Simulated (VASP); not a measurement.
# Sr4TmSi (F-43m) in VASP: further runs

The runs below take Sr4TmSi through single point, relaxation of cell and atoms, with PBE.

Everything below comes from runs of VASP 6.6.1. Logs are shortened: lines on timing, memory, paths and dates and some standing lists are left out, and cuts for length are marked.

## (1) The cell of the first run

The structure is cubic, space group F-43m (No. 216). Conventional cell: a = 9.877 Å, b = 9.877 Å, c = 9.877 Å, α = 90.00°, β = 90.00°, γ = 90.00°. Sr (site symmetry 3m) has 6 Sr at 3.48 to 3.50 Å and 3 Si at 4.09 Å and 3 Tm at 4.10 Å within 4.6 Å. Within 5.4 Å of Tm (site symmetry -43m) lie 12 Sr at 4.10 Å and 4 Si at 4.28 Å. Si (site symmetry -43m) has 12 Sr at 4.09 Å and 4 Tm at 4.28 Å within 5.4 Å.

The cell was built from a structure type or drawn by symmetry, and may not be a known phase.

## (2) Single point, PBE

File INCAR:

```
SYSTEM = Sr4TmSi
PREC = Accurate
ENCUT = 500
EDIFF = 1E-6
ISMEAR = 0
SIGMA = 0.2
LREAL = .FALSE.
LASPH = .TRUE.
NELM = 200
ALGO = Normal
ISIF = 2
LWAVE = .FALSE.
LCHARG = .FALSE.
GGA = PE
NBANDS = 36
GGA_COMPAT = .FALSE.
LMAXMIX = 6
```

File KPOINTS:

```
regular mesh
0
G
  3 3 3
  0 0 0
```

File POSCAR:

```
Sr4TmSi
1.0
    0.0000000000      4.9385599591      4.9385599591
    4.9385599591      0.0000000000      4.9385599591
    4.9385599591      4.9385599591      0.0000000000
Sr Tm Si
4 1 1
Direct
    0.8746209049      0.8746209049      0.3761372852
    0.3761372852      0.8746209049      0.8746209049
    0.8746209049      0.3761372852      0.8746209049
    0.8746209049      0.8746209049      0.8746209049
    0.2500000000      0.2500000000      0.2500000000
    0.5000000000      0.5000000000      0.5000000000
```

Potentials or basis: VASP PAW PBE potentials, release 64 (Sr_sv, Tm_3, Si), 4f in core.

Launch:

```bash
cat potpaw_PBE.64/Sr_sv/POTCAR potpaw_PBE.64/Tm_3/POTCAR potpaw_PBE.64/Si/POTCAR > POTCAR
mpirun -np 1 vasp_std > vasp.out
```

OUTCAR:

```text
SYSTEM = Sr4TmSi
   PREC = Accurate
   ENCUT = 500
   EDIFF = 1E-6
   ISMEAR = 0
   LREAL = .FALSE.
   LASPH = .TRUE.
   NELM = 200
   ISIF = 2
   GGA = PE

 ion  position               nearest neighbor table
   1  0.875  0.875  0.376-   2 3.48   3 3.48   4 3.48   3 3.50   2 3.50   4 3.50   6 4.09   6 4.09
                             6 4.09   5 4.10   5 4.10   5 4.10
   2  0.376  0.875  0.875-   1 3.48   3 3.48   4 3.48   3 3.50   1 3.50   4 3.50   6 4.09   6 4.09
                             6 4.09   5 4.10   5 4.10   5 4.10
   3  0.875  0.376  0.875-   1 3.48   2 3.48   4 3.48   2 3.50   1 3.50   4 3.50   6 4.09   6 4.09
                             6 4.09   5 4.10   5 4.10   5 4.10
   4  0.875  0.875  0.875-   1 3.48   2 3.48   3 3.48   2 3.50   3 3.50   1 3.50   6 4.09   6 4.09
                             6 4.09   5 4.10   5 4.10   5 4.10
   5  0.250  0.250  0.250-   1 4.10   3 4.10   1 4.10   2 4.10   2 4.10   3 4.10   4 4.10   4 4.10
                             4 4.10   1 4.10   2 4.10   3 4.10
   6  0.500  0.500  0.500-   1 4.09   2 4.09   3 4.09   4 4.09   4 4.09   4 4.09   1 4.09   2 4.09
                             3 4.09   1 4.09   3 4.09   2 4.09

  LATTYP: Found a face centered cubic cell.
 ALAT       =     9.8771199182

  Lattice vectors:

 A1 = (   0.0000000000,   4.9385599591,   4.9385599591)
 A2 = (   4.9385599591,   0.0000000000,   4.9385599591)
 A3 = (   4.9385599591,   4.9385599591,   0.0000000000)

Analysis of symmetry for initial positions (statically):
=====================================================================
 Subroutine PRICEL returns:
 Original cell was already a primitive cell.

 Routine SETGRP: Setting up the symmetry group for a
 face centered cubic supercell.

 Subroutine GETGRP returns: Found 24 space group operations
 (whereof 24 operations were pure point group operations)
 out of a pool of 48 trial point group operations.

The static configuration has the point symmetry T_d .

Analysis of symmetry for dynamics (positions and initial velocities):
=====================================================================
 Subroutine PRICEL returns:
 Original cell was already a primitive cell.

 Routine SETGRP: Setting up the symmetry group for a
 face centered cubic supercell.

 Subroutine GETGRP returns: Found 24 space group operations
 (whereof 24 operations were pure point group operations)
 out of a pool of 48 trial point group operations.

The dynamic configuration has the point symmetry T_d .

 Subroutine INISYM returns: Found 24 space group operations
 (whereof 24 operations are pure point group operations),
 and found     1 'primitive' translations

----------------------------------------------------------------------------------------

                                     Primitive cell

  volume of cell :     240.8968

  direct lattice vectors                    reciprocal lattice vectors
     0.000000000  4.938559959  4.938559959    -0.101244088  0.101244088  0.101244088
     4.938559959  0.000000000  4.938559959     0.101244088 -0.101244088  0.101244088
     4.938559959  4.938559959  0.000000000     0.101244088  0.101244088 -0.101244088

  length of vectors
     6.984178473  6.984178473  6.984178473     0.175359905  0.175359905  0.175359905

  position of ions in fractional coordinates (direct lattice)
     0.874620905  0.874620905  0.376137285
     0.376137285  0.874620905  0.874620905
     0.874620905  0.376137285  0.874620905
     0.874620905  0.874620905  0.874620905
     0.250000000  0.250000000  0.250000000
     0.500000000  0.500000000  0.500000000

  ion indices of the primitive-cell ions
   primitive index   ion index
                 1           1
                 2           2
                 3           3
                 4           4
                 5           5
                 6           6

----------------------------------------------------------------------------------------

 KPOINTS: regular mesh

Automatic generation of k-mesh.
 Grid dimensions read from file:
 generate k-points for:    3    3    3

 Generating k-lattice:

  Cartesian coordinates                     Fractional coordinates (reciprocal lattice)
    -0.033748029  0.033748029  0.033748029     0.333333333  0.000000000  0.000000000
     0.033748029 -0.033748029  0.033748029     0.000000000  0.333333333  0.000000000
     0.033748029  0.033748029 -0.033748029     0.000000000  0.000000000  0.333333333

  Length of vectors
     0.058453302  0.058453302  0.058453302

  Shift w.r.t. Gamma in fractional coordinates (k-lattice)
     0.000000000  0.000000000  0.000000000

 Subroutine IBZKPT returns following result:
 ===========================================

 Found      4 irreducible k-points:

 Following reciprocal coordinates:
            Coordinates               Weight
  0.000000  0.000000  0.000000      1.000000
  0.333333  0.000000  0.000000      8.000000
  0.333333  0.333333  0.000000      6.000000
 -0.333333  0.333333  0.000000     12.000000
   k-points           NKPTS =      4   k-points in BZ     NKDIM =      4   number of bands    NBANDS=     36
   number of dos      NEDOS =    301   number of ions     NIONS =      6
   total plane-waves  NPLWV = 157464
   dimension x,y,z NGX =    54 NGY =   54 NGZ =   54
   dimension x,y,z NGXF=   108 NGYF=  108 NGZF=  108
   ions per type =               4   1   1
   NGX,Y,Z   is equivalent  to a cutoff of  12.85, 12.85, 12.85 a.u.
   NGXF,Y,Z  is equivalent  to a cutoff of  25.71, 25.71, 25.71 a.u.
 SYSTEM =  Sr4TmSi
   PREC   = accura    normal or accurate (medium, high low for compatibility)
   ISTART =      0    job   : 0-new  1-cont  2-samecut
   ICHARG =      2    charge: 1-file 2-atom 10-const
   ISPIN  =      1    spin polarized calculation?
   LNONCOLLINEAR =      F non collinear calculations
   LSORBIT =      F    spin-orbit coupling
   LASPH  =      T    aspherical Exc in radial PAW
   ENCUT  =  500.0 eV  36.75 Ry    6.06 a.u.  12.73 12.73 12.73*2*pi/ulx,y,z
   NELM   =    200;   NELMIN=  2; NELMDL= -5     # of ELM steps
   EDIFF  = 0.1E-05   stopping-criterion for ELM
   LREAL  =      F    real-space projection
   EDIFFG = 0.1E-04   stopping-criterion for IOM
   NSW    =      0    number of steps for IOM
   IBRION =     -1    ionic relax: 0-MD 1-quasi-New 2-CG
   NFREE  =      0    steps in history (QN), initial steepest desc. (CG)
   ISIF   =      2    stress and relaxation
   ISYM   =      2    0-nonsym 1-usesym 2-fastsym
   POTIM  = 0.5000    time-step for ionic-motion
   TEBEG  =    0.0;   TEEND  =   0.0 temperature during run
   PSTRESS=    0.0 pullay stress
   NELECT =      53.0000    total number of electrons
   NUPDOWN=      -1.0000    fix difference up-down
   EMIN   =  10.00;   EMAX   =-10.00  energy-range for DOS
   EFERMI =   0.00;   METHOD = LEGACY
   ISMEAR =     0;   SIGMA  =   0.20  broadening in eV -4-tet -1-fermi 0-gaus
   EFERMI_NEDOS =   21; number of points for ismear=-14 and -15
   IALGO  =     38    algorithm
   IMIX   =      4    mixing-type and parameters
     AMIX     =   0.40;   BMIX     =  1.00
     AMIX_MAG =   1.60;   BMIX_MAG =  1.00
  volume/ion in A,a.u.               =      40.15       270.94
  Fermi-wavevector in a.u.,A,eV,Ry     =   0.988302  1.867620 13.289373  0.976741
  Thomas-Fermi vector in A             =   2.119819
   LORBIT       =      0    0 simple, 1 ext, 2 COOP (PROOUT), +10 PAW based schemes
   GGA     = PE    functional components
   LHFCALC =     F    Hartree Fock is set to
   AEXX    =    0.0000 exact exchange contribution
   IVDW    =     0    specifies the selected vdW correction
   LEPSILON=     F    determine dielectric tensor
   LRPA    =     F    only Hartree local field effects (RPA)
 non-spin polarized calculation
 Gauss-broadening in eV      SIGMA  =   0.20
  energy-cutoff  :      500.00
  volume of cell :      240.90
 maximum number of plane-waves:      6183
 NGX is ok and might be reduce to    54
   NGX = 25   NGY = 25   NGZ = 25

 number of electron      53.0000000 magnetization

 Free energy of the ion-electron system (eV)
  ---------------------------------------------------
  ext. energy  EPLUGINS =         0.00000000
  ---------------------------------------------------
  free energy    TOTEN  =       -12.38714463 eV

  energy without entropy =      -12.18556307  energy(sigma->0) =      -12.28635385

 E-fermi :   2.2933     XC(G=0):  -8.2522

 val. band max:        2.2831987802   @ k =   0.3333   0.3333   0.0000
 cond. band min:       2.2978706229   @ k =  -0.3333   0.3333   0.0000
 fundamental gap:      0.0146718427
 Fermi energy:         2.2932824069

 k-point     1 :       0.0000    0.0000    0.0000
  band No.  band energies     occupation
      1     -33.8028      2.00000
      2     -33.6834      2.00000
      3     -33.6834      2.00000
      4     -33.6834      2.00000
      5     -24.6498      2.00000
      6     -24.6498      2.00000
[... 28 lines left out ...]
     35       4.0459      0.00000
     36       4.9244      0.00000

 k-point     2 :       0.3333    0.0000    0.0000
  band No.  band energies     occupation
      1     -33.7830      2.00000
      2     -33.7039      2.00000
      3     -33.6835      2.00000
      4     -33.6835      2.00000
      5     -24.6498      2.00000
      6     -24.6498      2.00000
[... 28 lines left out ...]
     35       4.0217      0.00000
     36       4.0217      0.00000

 k-point     3 :       0.3333    0.3333    0.0000
  band No.  band energies     occupation
      1     -33.7735      2.00000
      2     -33.7136      2.00000
      3     -33.6835      2.00000
      4     -33.6835      2.00000
      5     -24.6498      2.00000
      6     -24.6498      2.00000
[... 28 lines left out ...]
     35       4.0759      0.00000
     36       4.4213      0.00000

 k-point     4 :      -0.3333    0.3333    0.0000
  band No.  band energies     occupation
      1     -33.7588      2.00000
      2     -33.7284      2.00000
      3     -33.6835      2.00000
      4     -33.6835      2.00000
      5     -24.6498      2.00000
      6     -24.6498      2.00000
[... 28 lines left out ...]
     35       3.9445      0.00000
     36       4.1042      0.00000

------------------------ aborting loop because EDIFF is reached ----------------------------------------

  FORCE on cell =-STRESS in cart. coord.  units (eV):
  Direction    XX          YY          ZZ          XY          YZ          ZX
  --------------------------------------------------------------------------------------
  -------------------------------------------------------------------------------------
  Total        0.5018759      0.5018759      0.5018759      0.0000000     -0.0000000     -0.0000000
  in kB        3.3379199      3.3379199      3.3379199      0.0000000     -0.0000000     -0.0000000
  external PRESSURE =       3.3379199 kB  Pullay stress =       0.0000000 kB

 VOLUME and BASIS-vectors are now :
 -----------------------------------------------------------------------------
  energy-cutoff  :      500.00
  volume of cell :      240.90
      direct lattice vectors                 reciprocal lattice vectors
     0.000000000  4.938559959  4.938559959    -0.101244088  0.101244088  0.101244088
     4.938559959  0.000000000  4.938559959     0.101244088 -0.101244088  0.101244088
     4.938559959  4.938559959  0.000000000     0.101244088  0.101244088 -0.101244088

 POSITION                                       TOTAL-FORCE (eV/Angst)
 -----------------------------------------------------------------------------------
      6.17694      6.17694      8.63874         0.000308      0.000308     -0.000308
      8.63874      6.17694      6.17694        -0.000308      0.000308      0.000308
      6.17694      8.63874      6.17694         0.000308     -0.000308      0.000308
      8.63874      8.63874      8.63874        -0.000308     -0.000308     -0.000308
      2.46928      2.46928      2.46928         0.000000      0.000000      0.000000
      4.93856      4.93856      4.93856         0.000000      0.000000      0.000000
 -----------------------------------------------------------------------------------
    total drift:                                0.000001      0.000001      0.000001

  FREE ENERGIE OF THE ION-ELECTRON SYSTEM (eV)
  ---------------------------------------------------
  free  energy   TOTEN  =       -12.3871446274 eV

  energy  without entropy=      -12.1855630749  energy(sigma->0) =      -12.28635385
```

Wall time 60 s (1 thread of Intel Xeon Platinum 8488C (Sapphire Rapids), shared host); peak memory 0.39 GiB.

What came out:

```yaml
Free_energy: -12.3871 eV
Pressure: 0.3 GPa
Band_gap_on_the_k_mesh: zero (an odd number of electrons rules out a gap without spin polarisation)
```

Caveat: the k points lie up to 0.37 Å⁻¹ apart, too coarse for converged energies and pressures of a metal; spin-orbit coupling is left out, which moves the levels of the heavy elements; the 4f electrons are frozen in the core, so they carry no moment and show no levels.

## (3) Single point, PBE

This run uses another cell than the first one, of 40.07 Å³/atom.

File INCAR:

```
PREC = Accurate ; ENCUT = 500
EDIFF = 1E-6 ; ISMEAR = 0
SIGMA = 0.2 ; LREAL = False
LASPH = True ; NELM = 200
ALGO = Normal ; ISIF = 2
LWAVE = False ; LCHARG = True
GGA = PE ; LELF = True
LVHAR = True ; NBANDS = 36
GGA_COMPAT = False ; LMAXMIX = 6
```

File KPOINTS:

```
regular mesh
0
Gamma
  3 3 3
```

File POSCAR:

```
Sr4TmSi
1.0
    0.0000000000      4.9351848080      4.9351848080
    4.9351848080      0.0000000000      4.9351848080
    4.9351848080      4.9351848080      0.0000000000
Sr Tm Si
4 1 1
Direct
    0.8756281331      0.3747906223      0.3747906223
    0.3747906223      0.3747906223      0.3747906223
    0.3747906223      0.8756281331      0.3747906223
    0.3747906223      0.3747906223      0.8756281331
    0.7500000000      0.7500000000      0.7500000000
    0.0000000000      0.0000000000      0.0000000000
```

Potentials or basis: VASP PAW PBE potentials, release 64 (Sr_sv, Tm_3, Si), 4f in core.

Launch:

```bash
cat potpaw_PBE.64/Sr_sv/POTCAR potpaw_PBE.64/Tm_3/POTCAR potpaw_PBE.64/Si/POTCAR > POTCAR
mpirun -np 1 vasp_std > vasp.out
```

It took 60 s on 1 thread of Intel Xeon Platinum 8488C (Sapphire Rapids), shared host; peak memory 0.39 GiB.

The run converged. Its results:

* Free energy: -12.3857 eV
* Pressure: 0.4 GPa
* Largest force: 0.042 eV/Å
* Band gap on the k mesh: zero (an odd number of electrons rules out a gap without spin polarisation)

Forces in eV/Å, atoms in the order of the input:
```
Sr  -0.024  0.024  0.024
Sr  -0.024 -0.024 -0.024
Sr   0.024 -0.024  0.024
Sr   0.024  0.024 -0.024
Tm   0.000  0.000  0.000
Si   0.000  0.000  0.000
```

Levels at points of the mesh, in eV from the Fermi level:
| k point | band 23 | band 24 | band 25 | band 26 | band 27 | band 28 | band 29 | band 30 | band 31 | band 32 |
| --- | --- | --- | --- | --- | --- | --- | --- | --- | --- | --- |
| (0.00, 0.00, 0.00) | -1.20 | -1.20 | -1.20 | -0.31 | -0.31 | -0.31 | 0.63 | 0.63 | 0.63 | 0.70 |

Caveat: the k points lie up to 0.37 Å⁻¹ apart, too coarse for converged energies and pressures of a metal; spin-orbit coupling is left out, which moves the levels of the heavy elements; the 4f electrons are frozen in the core, so they carry no moment and show no levels. Spin polarisation is off, so any magnetic state and its effect on volume and gap are missing.

(Continued in part 2 of 2.)
